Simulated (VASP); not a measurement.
# TiRh (P4/mmm) in VASP: single point with r2SCAN

Aim: the single point of TiRh with r2SCAN.

Everything below comes from runs of VASP 6.6.1. Logs are shortened: lines on timing, memory, paths and dates and some standing lists are left out, and cuts for length are marked.

## Step 1: The cell of the first run

Symmetry: P4/mmm, No. 123, tetragonal system. Conventional cell: a = 3.063 Å, b = 3.063 Å, c = 3.183 Å, α = 90.00°, β = 90.00°, γ = 90.00°. Within 3.5 Å of Ti (site symmetry 4/mmm) lie 8 Rh at 2.69 Å and 6 Ti at 3.06 to 3.18 Å. Rh (site symmetry 4/mmm) has 8 Ti at 2.69 Å and 6 Rh at 3.06 to 3.18 Å within 3.5 Å.

## Step 2: Single point, r2SCAN (strain +0.025 along x and y, -0.050 along z)

The input, POSCAR:

```
TiRh
1.0
    3.0627000000      0.0000000000      0.0000000000
    0.0000000000      3.0627000000      0.0000000000
    0.0000000000      0.0000000000      3.1825000000
Ti Rh
1 1
Direct
    0.5000000000      0.5000000000      0.5000000000
    0.0000000000      0.0000000000      0.0000000000
```

The input, INCAR.step1:

```
SYSTEM = TiRh
PREC = Accurate
ENCUT = 520
ISMEAR = 0
SIGMA = 0.15
LREAL = .False.
LASPH = .True.
NELM = 60
NBANDS = 20
GGA = PE
ALGO = Normal
EDIFF = 1E-4
LWAVE = .True.
LCHARG = .False.
```

The input, INCAR.step2:

```
SYSTEM = TiRh
PREC = Accurate
ENCUT = 520
EDIFF = 1E-7
ISMEAR = 0
SIGMA = 0.15
LREAL = .False.
LASPH = .True.
NELM = 60
ALGO = Normal
ISIF = 2
LWAVE = .False.
LCHARG = .True.
METAGGA = R2SCAN
LMIXTAU = .True.
LELF = .True.
LVHAR = .True.
NBANDS = 20
ISTART = 1
```

The input, KPOINTS:

```
regular mesh
0
Gamma
  16 16 14
  0 0 0
```

Potentials or basis: VASP PAW PBE potentials, release 64 (Ti_sv, Rh_pv).

Started as:

```bash
> cat potpaw_PBE.64/Ti_sv/POTCAR potpaw_PBE.64/Rh_pv/POTCAR > POTCAR
> cp INCAR.step1 INCAR
> mpirun -np 1 vasp_std > vasp.out
> cp INCAR.step2 INCAR
> mpirun -np 1 vasp_std > vasp.out
```

OUTCAR:

```text
SYSTEM = TiRh
   PREC = Accurate
   ENCUT = 520
   EDIFF = 1E-7
   ISMEAR = 0
   LREAL = .False.
   LASPH = .True.
   NELM = 60
   ISIF = 2
   METAGGA = R2SCAN
   ISTART = 1

 ion  position               nearest neighbor table
   1  0.500  0.500  0.500-   2 2.69   2 2.69   2 2.69   2 2.69   2 2.69   2 2.69   2 2.69   2 2.69

   2  0.000  0.000  0.000-   1 2.69   1 2.69   1 2.69   1 2.69   1 2.69   1 2.69   1 2.69   1 2.69

  LATTYP: Found a simple tetragonal cell.
 ALAT       =     3.0627000000
 C/A-ratio  =     1.0391158128

  Lattice vectors:

 A1 = (   3.0627000000,   0.0000000000,   0.0000000000)
 A2 = (   0.0000000000,   3.0627000000,   0.0000000000)
 A3 = (   0.0000000000,   0.0000000000,   3.1825000000)

Analysis of symmetry for initial positions (statically):
=====================================================================
 Subroutine PRICEL returns:
 Original cell was already a primitive cell.

 Routine SETGRP: Setting up the symmetry group for a
 simple tetragonal supercell.

 Subroutine GETGRP returns: Found 16 space group operations
 (whereof 16 operations were pure point group operations)
 out of a pool of 16 trial point group operations.

The static configuration has the point symmetry D_4h.

Analysis of symmetry for dynamics (positions and initial velocities):
=====================================================================
 Subroutine PRICEL returns:
 Original cell was already a primitive cell.

 Routine SETGRP: Setting up the symmetry group for a
 simple tetragonal supercell.

 Subroutine GETGRP returns: Found 16 space group operations
 (whereof 16 operations were pure point group operations)
 out of a pool of 16 trial point group operations.

The dynamic configuration has the point symmetry D_4h.

 Subroutine INISYM returns: Found 16 space group operations
 (whereof 16 operations are pure point group operations),
 and found     1 'primitive' translations

----------------------------------------------------------------------------------------

                                     Primitive cell

  volume of cell :      29.8523

  direct lattice vectors                    reciprocal lattice vectors
     3.062700000  0.000000000  0.000000000     0.326509289  0.000000000  0.000000000
     0.000000000  3.062700000  0.000000000     0.000000000  0.326509289  0.000000000
     0.000000000  0.000000000  3.182500000     0.000000000  0.000000000  0.314218382

  length of vectors
     3.062700000  3.062700000  3.182500000     0.326509289  0.326509289  0.314218382

  position of ions in fractional coordinates (direct lattice)
     0.500000000  0.500000000  0.500000000
     0.000000000  0.000000000  0.000000000

  ion indices of the primitive-cell ions
   primitive index   ion index
                 1           1
                 2           2

----------------------------------------------------------------------------------------

 KPOINTS: regular mesh

Automatic generation of k-mesh.
 Grid dimensions read from file:
 generate k-points for:   16   16   14

 Generating k-lattice:

  Cartesian coordinates                     Fractional coordinates (reciprocal lattice)
     0.020406831  0.000000000  0.000000000     0.062500000  0.000000000  0.000000000
     0.000000000  0.020406831  0.000000000     0.000000000  0.062500000  0.000000000
     0.000000000  0.000000000  0.022444170     0.000000000  0.000000000  0.071428571

  Length of vectors
     0.020406831  0.020406831  0.022444170

  Shift w.r.t. Gamma in fractional coordinates (k-lattice)
     0.000000000  0.000000000  0.000000000

 Subroutine IBZKPT returns following result:
 ===========================================

 Found    360 irreducible k-points:

 Following reciprocal coordinates:
            Coordinates               Weight
  0.000000  0.000000  0.000000      1.000000
  0.062500  0.000000  0.000000      4.000000
  0.125000  0.000000  0.000000      4.000000
  0.187500  0.000000  0.000000      4.000000
  0.250000  0.000000  0.000000      4.000000
  0.312500  0.000000  0.000000      4.000000
[... 16 lines left out ...]
  0.437500  0.125000  0.000000      8.000000
  0.500000  0.125000  0.000000      4.000000
 [... further k-points ...]
   k-points           NKPTS =    360   k-points in BZ     NKDIM =    360   number of bands    NBANDS=     20
   number of dos      NEDOS =    301   number of ions     NIONS =      2
   total plane-waves  NPLWV =  13824
   dimension x,y,z NGX =    24 NGY =   24 NGZ =   24
   dimension x,y,z NGXF=    48 NGYF=   48 NGZF=   48
   ions per type =               1   1
   NGX,Y,Z   is equivalent  to a cutoff of  13.03, 13.03, 12.54 a.u.
   NGXF,Y,Z  is equivalent  to a cutoff of  26.05, 26.05, 25.07 a.u.
 SYSTEM =  TiRh
   PREC   = accura    normal or accurate (medium, high low for compatibility)
   ISTART =      1    job   : 0-new  1-cont  2-samecut
   ICHARG =      0    charge: 1-file 2-atom 10-const
   ISPIN  =      1    spin polarized calculation?
   LNONCOLLINEAR =      F non collinear calculations
   LSORBIT =      F    spin-orbit coupling
   LASPH  =      T    aspherical Exc in radial PAW
   ENCUT  =  520.0 eV  38.22 Ry    6.18 a.u.   5.69  5.69  5.92*2*pi/ulx,y,z
   NELM   =     60;   NELMIN=  2; NELMDL=  0     # of ELM steps
   EDIFF  = 0.1E-06   stopping-criterion for ELM
   LREAL  =      F    real-space projection
   EDIFFG = 0.1E-05   stopping-criterion for IOM
   NSW    =      0    number of steps for IOM
   IBRION =     -1    ionic relax: 0-MD 1-quasi-New 2-CG
   NFREE  =      0    steps in history (QN), initial steepest desc. (CG)
   ISIF   =      2    stress and relaxation
   ISYM   =      2    0-nonsym 1-usesym 2-fastsym
   POTIM  = 0.5000    time-step for ionic-motion
   TEBEG  =    0.0;   TEEND  =   0.0 temperature during run
   PSTRESS=    0.0 pullay stress
   NELECT =      27.0000    total number of electrons
   NUPDOWN=      -1.0000    fix difference up-down
   EMIN   =  10.00;   EMAX   =-10.00  energy-range for DOS
   EFERMI =   0.00;   METHOD = LEGACY
   ISMEAR =     0;   SIGMA  =   0.15  broadening in eV -4-tet -1-fermi 0-gaus
   EFERMI_NEDOS =   21; number of points for ismear=-14 and -15
   IALGO  =     38    algorithm
   IMIX   =      4    mixing-type and parameters
     AMIX     =   0.40;   BMIX     =  1.00
     AMIX_MAG =   1.60;   BMIX_MAG =  1.00
  volume/ion in A,a.u.               =      14.93       100.73
  Fermi-wavevector in a.u.,A,eV,Ry     =   1.583204  2.991822 34.103493  2.506536
  Thomas-Fermi vector in A             =   2.683011
   LORBIT       =      0    0 simple, 1 ext, 2 COOP (PROOUT), +10 PAW based schemes
   METAGGA = R2SCAN    functional components
   LHFCALC =     F    Hartree Fock is set to
   AEXX    =    0.0000 exact exchange contribution
   IVDW    =     0    specifies the selected vdW correction
   LEPSILON=     F    determine dielectric tensor
   LRPA    =     F    only Hartree local field effects (RPA)
 non-spin polarized calculation
 Gauss-broadening in eV      SIGMA  =   0.15
  energy-cutoff  :      520.00
  volume of cell :       29.85
 maximum number of plane-waves:       832
 NGX is ok and might be reduce to    24
   NGX = 11   NGY = 11   NGZ = 11

 number of electron      27.0000002 magnetization

 Free energy of the ion-electron system (eV)
  ---------------------------------------------------
  ext. energy  EPLUGINS =         0.00000000
  ---------------------------------------------------
  free energy    TOTEN  =       -38.66458517 eV

  energy without entropy =      -38.63411041  energy(sigma->0) =      -38.64934779

 E-fermi :  10.8946     XC(G=0): -13.9631

 val. band max:       10.8935400848   @ k =   0.3750   0.1250   0.1429
 cond. band min:      10.8946412400   @ k =   0.5000   0.3750   0.0000
 fundamental gap:      0.0011011552
 Fermi energy:        10.8945856998

 k-point     1 :       0.0000    0.0000    0.0000
  band No.  band energies     occupation
      1     -49.1797      2.00000
      2     -37.4369      2.00000
      3     -37.4363      2.00000
      4     -37.4363      2.00000
      5     -24.2806      2.00000
      6     -24.2495      2.00000
[... 12 lines left out ...]
     19      19.0275      0.00000
     20      20.2598      0.00000

 k-point     2 :       0.0625    0.0000    0.0000
  band No.  band energies     occupation
      1     -49.1790      2.00000
      2     -37.4403      2.00000
      3     -37.4364      2.00000
      4     -37.4358      2.00000
      5     -24.2803      2.00000
      6     -24.2591      2.00000
[... 12 lines left out ...]
     19      19.2741      0.00000
     20      19.9050      0.00000

 k-point     3 :       0.1250    0.0000    0.0000
  band No.  band energies     occupation
      1     -49.1769      2.00000
      2     -37.4518      2.00000
      3     -37.4350      2.00000
      4     -37.4345      2.00000
      5     -24.2862      2.00000
      6     -24.2797      2.00000
[... 12 lines left out ...]
     19      19.0083      0.00000
     20      19.9415      0.00000

 k-point     4 :       0.1875    0.0000    0.0000
  band No.  band energies     occupation
      1     -49.1736      2.00000
      2     -37.4689      2.00000
      3     -37.4328      2.00000
      4     -37.4325      2.00000
      5     -24.3267      2.00000
      6     -24.2786      2.00000
[... 12 lines left out ...]
     19      17.8600      0.00000
     20      20.8954      0.00000

 k-point     5 :       0.2500    0.0000    0.0000
  band No.  band energies     occupation
      1     -49.1698      2.00000
      2     -37.4890      2.00000
      3     -37.4302      2.00000
      4     -37.4301      2.00000
      5     -24.3740      2.00000
      6     -24.2774      2.00000
[... 12 lines left out ...]
     19      16.6760      0.00000
     20      22.0304      0.00000
[... 353 lines left out ...]
      6     -24.2755      2.00000
[... 12 lines left out ...]
     19      15.9933      0.00000
     20      22.4940      0.00000

 k-point    22 :       0.3750    0.1250    0.0000
  band No.  band energies     occupation
      1     -49.1592      2.00000
      2     -37.5260      2.00000
      3     -37.4429      2.00000
      4     -37.4239      2.00000
      5     -24.4541      2.00000
      6     -24.2732      2.00000
[... 12 lines left out ...]
     19      15.0557      0.00000
     20      23.4355      0.00000

 k-point    23 :       0.4375    0.1250    0.0000
  band No.  band energies     occupation
      1     -49.1569      2.00000
      2     -37.5375      2.00000
      3     -37.4418      2.00000
      4     -37.4225      2.00000
      5     -24.4797      2.00000
      6     -24.2717      2.00000
[... 12 lines left out ...]
     19      14.4779      0.00000
     20      24.3014      0.00000

 k-point    24 :       0.5000    0.1250    0.0000
  band No.  band energies     occupation
      1     -49.1561      2.00000
      2     -37.5415      2.00000
      3     -37.4415      2.00000
      4     -37.4220      2.00000
      5     -24.4886      2.00000
      6     -24.2712      2.00000
[... 12 lines left out ...]
     19      14.2949      0.00000
     20      24.8638      0.00000

 [... further k-points ...]
[... 5 lines left out ...]
  --------------------------------------------------------------------------------------
  -------------------------------------------------------------------------------------
  Total       -0.4544750     -0.4544750      0.1101748      0.0000000      0.0000000     -0.0000000
  in kB      -24.3917651    -24.3917651      5.9131024      0.0000000      0.0000000     -0.0000000
  external PRESSURE =     -14.2901426 kB  Pullay stress =       0.0000000 kB

 VOLUME and BASIS-vectors are now :
 -----------------------------------------------------------------------------
  energy-cutoff  :      520.00
  volume of cell :       29.85
      direct lattice vectors                 reciprocal lattice vectors
     3.062700000  0.000000000  0.000000000     0.326509289  0.000000000  0.000000000
     0.000000000  3.062700000  0.000000000     0.000000000  0.326509289  0.000000000
     0.000000000  0.000000000  3.182500000     0.000000000  0.000000000  0.314218382

 POSITION                                       TOTAL-FORCE (eV/Angst)
 -----------------------------------------------------------------------------------
      1.53135      1.53135      1.59125         0.000000      0.000000      0.000000
      0.00000      0.00000      0.00000         0.000000      0.000000      0.000000
 -----------------------------------------------------------------------------------
    total drift:                                0.000000      0.000000     -0.000000

  FREE ENERGIE OF THE ION-ELECTRON SYSTEM (eV)
  ---------------------------------------------------
  free  energy   TOTEN  =       -38.6645851725 eV

  energy  without entropy=      -38.6341104083  energy(sigma->0) =      -38.64934779
```

It took 5.4 min on 1 thread of Intel Xeon Platinum 8559C (Emerald Rapids), shared host; peak memory 0.32 GiB.

What came out:

```yaml
Free_energy: -38.6646 eV
Pressure: -1.4 GPa
Band_gap_on_the_k_mesh: zero (an odd number of electrons rules out a gap without spin polarisation)
```

Caveat: the cell differs from its parent crystal (strain +0.025 along x and y, -0.050 along z); the PAW data sets were made with another functional, which shifts forces and pressure a little.
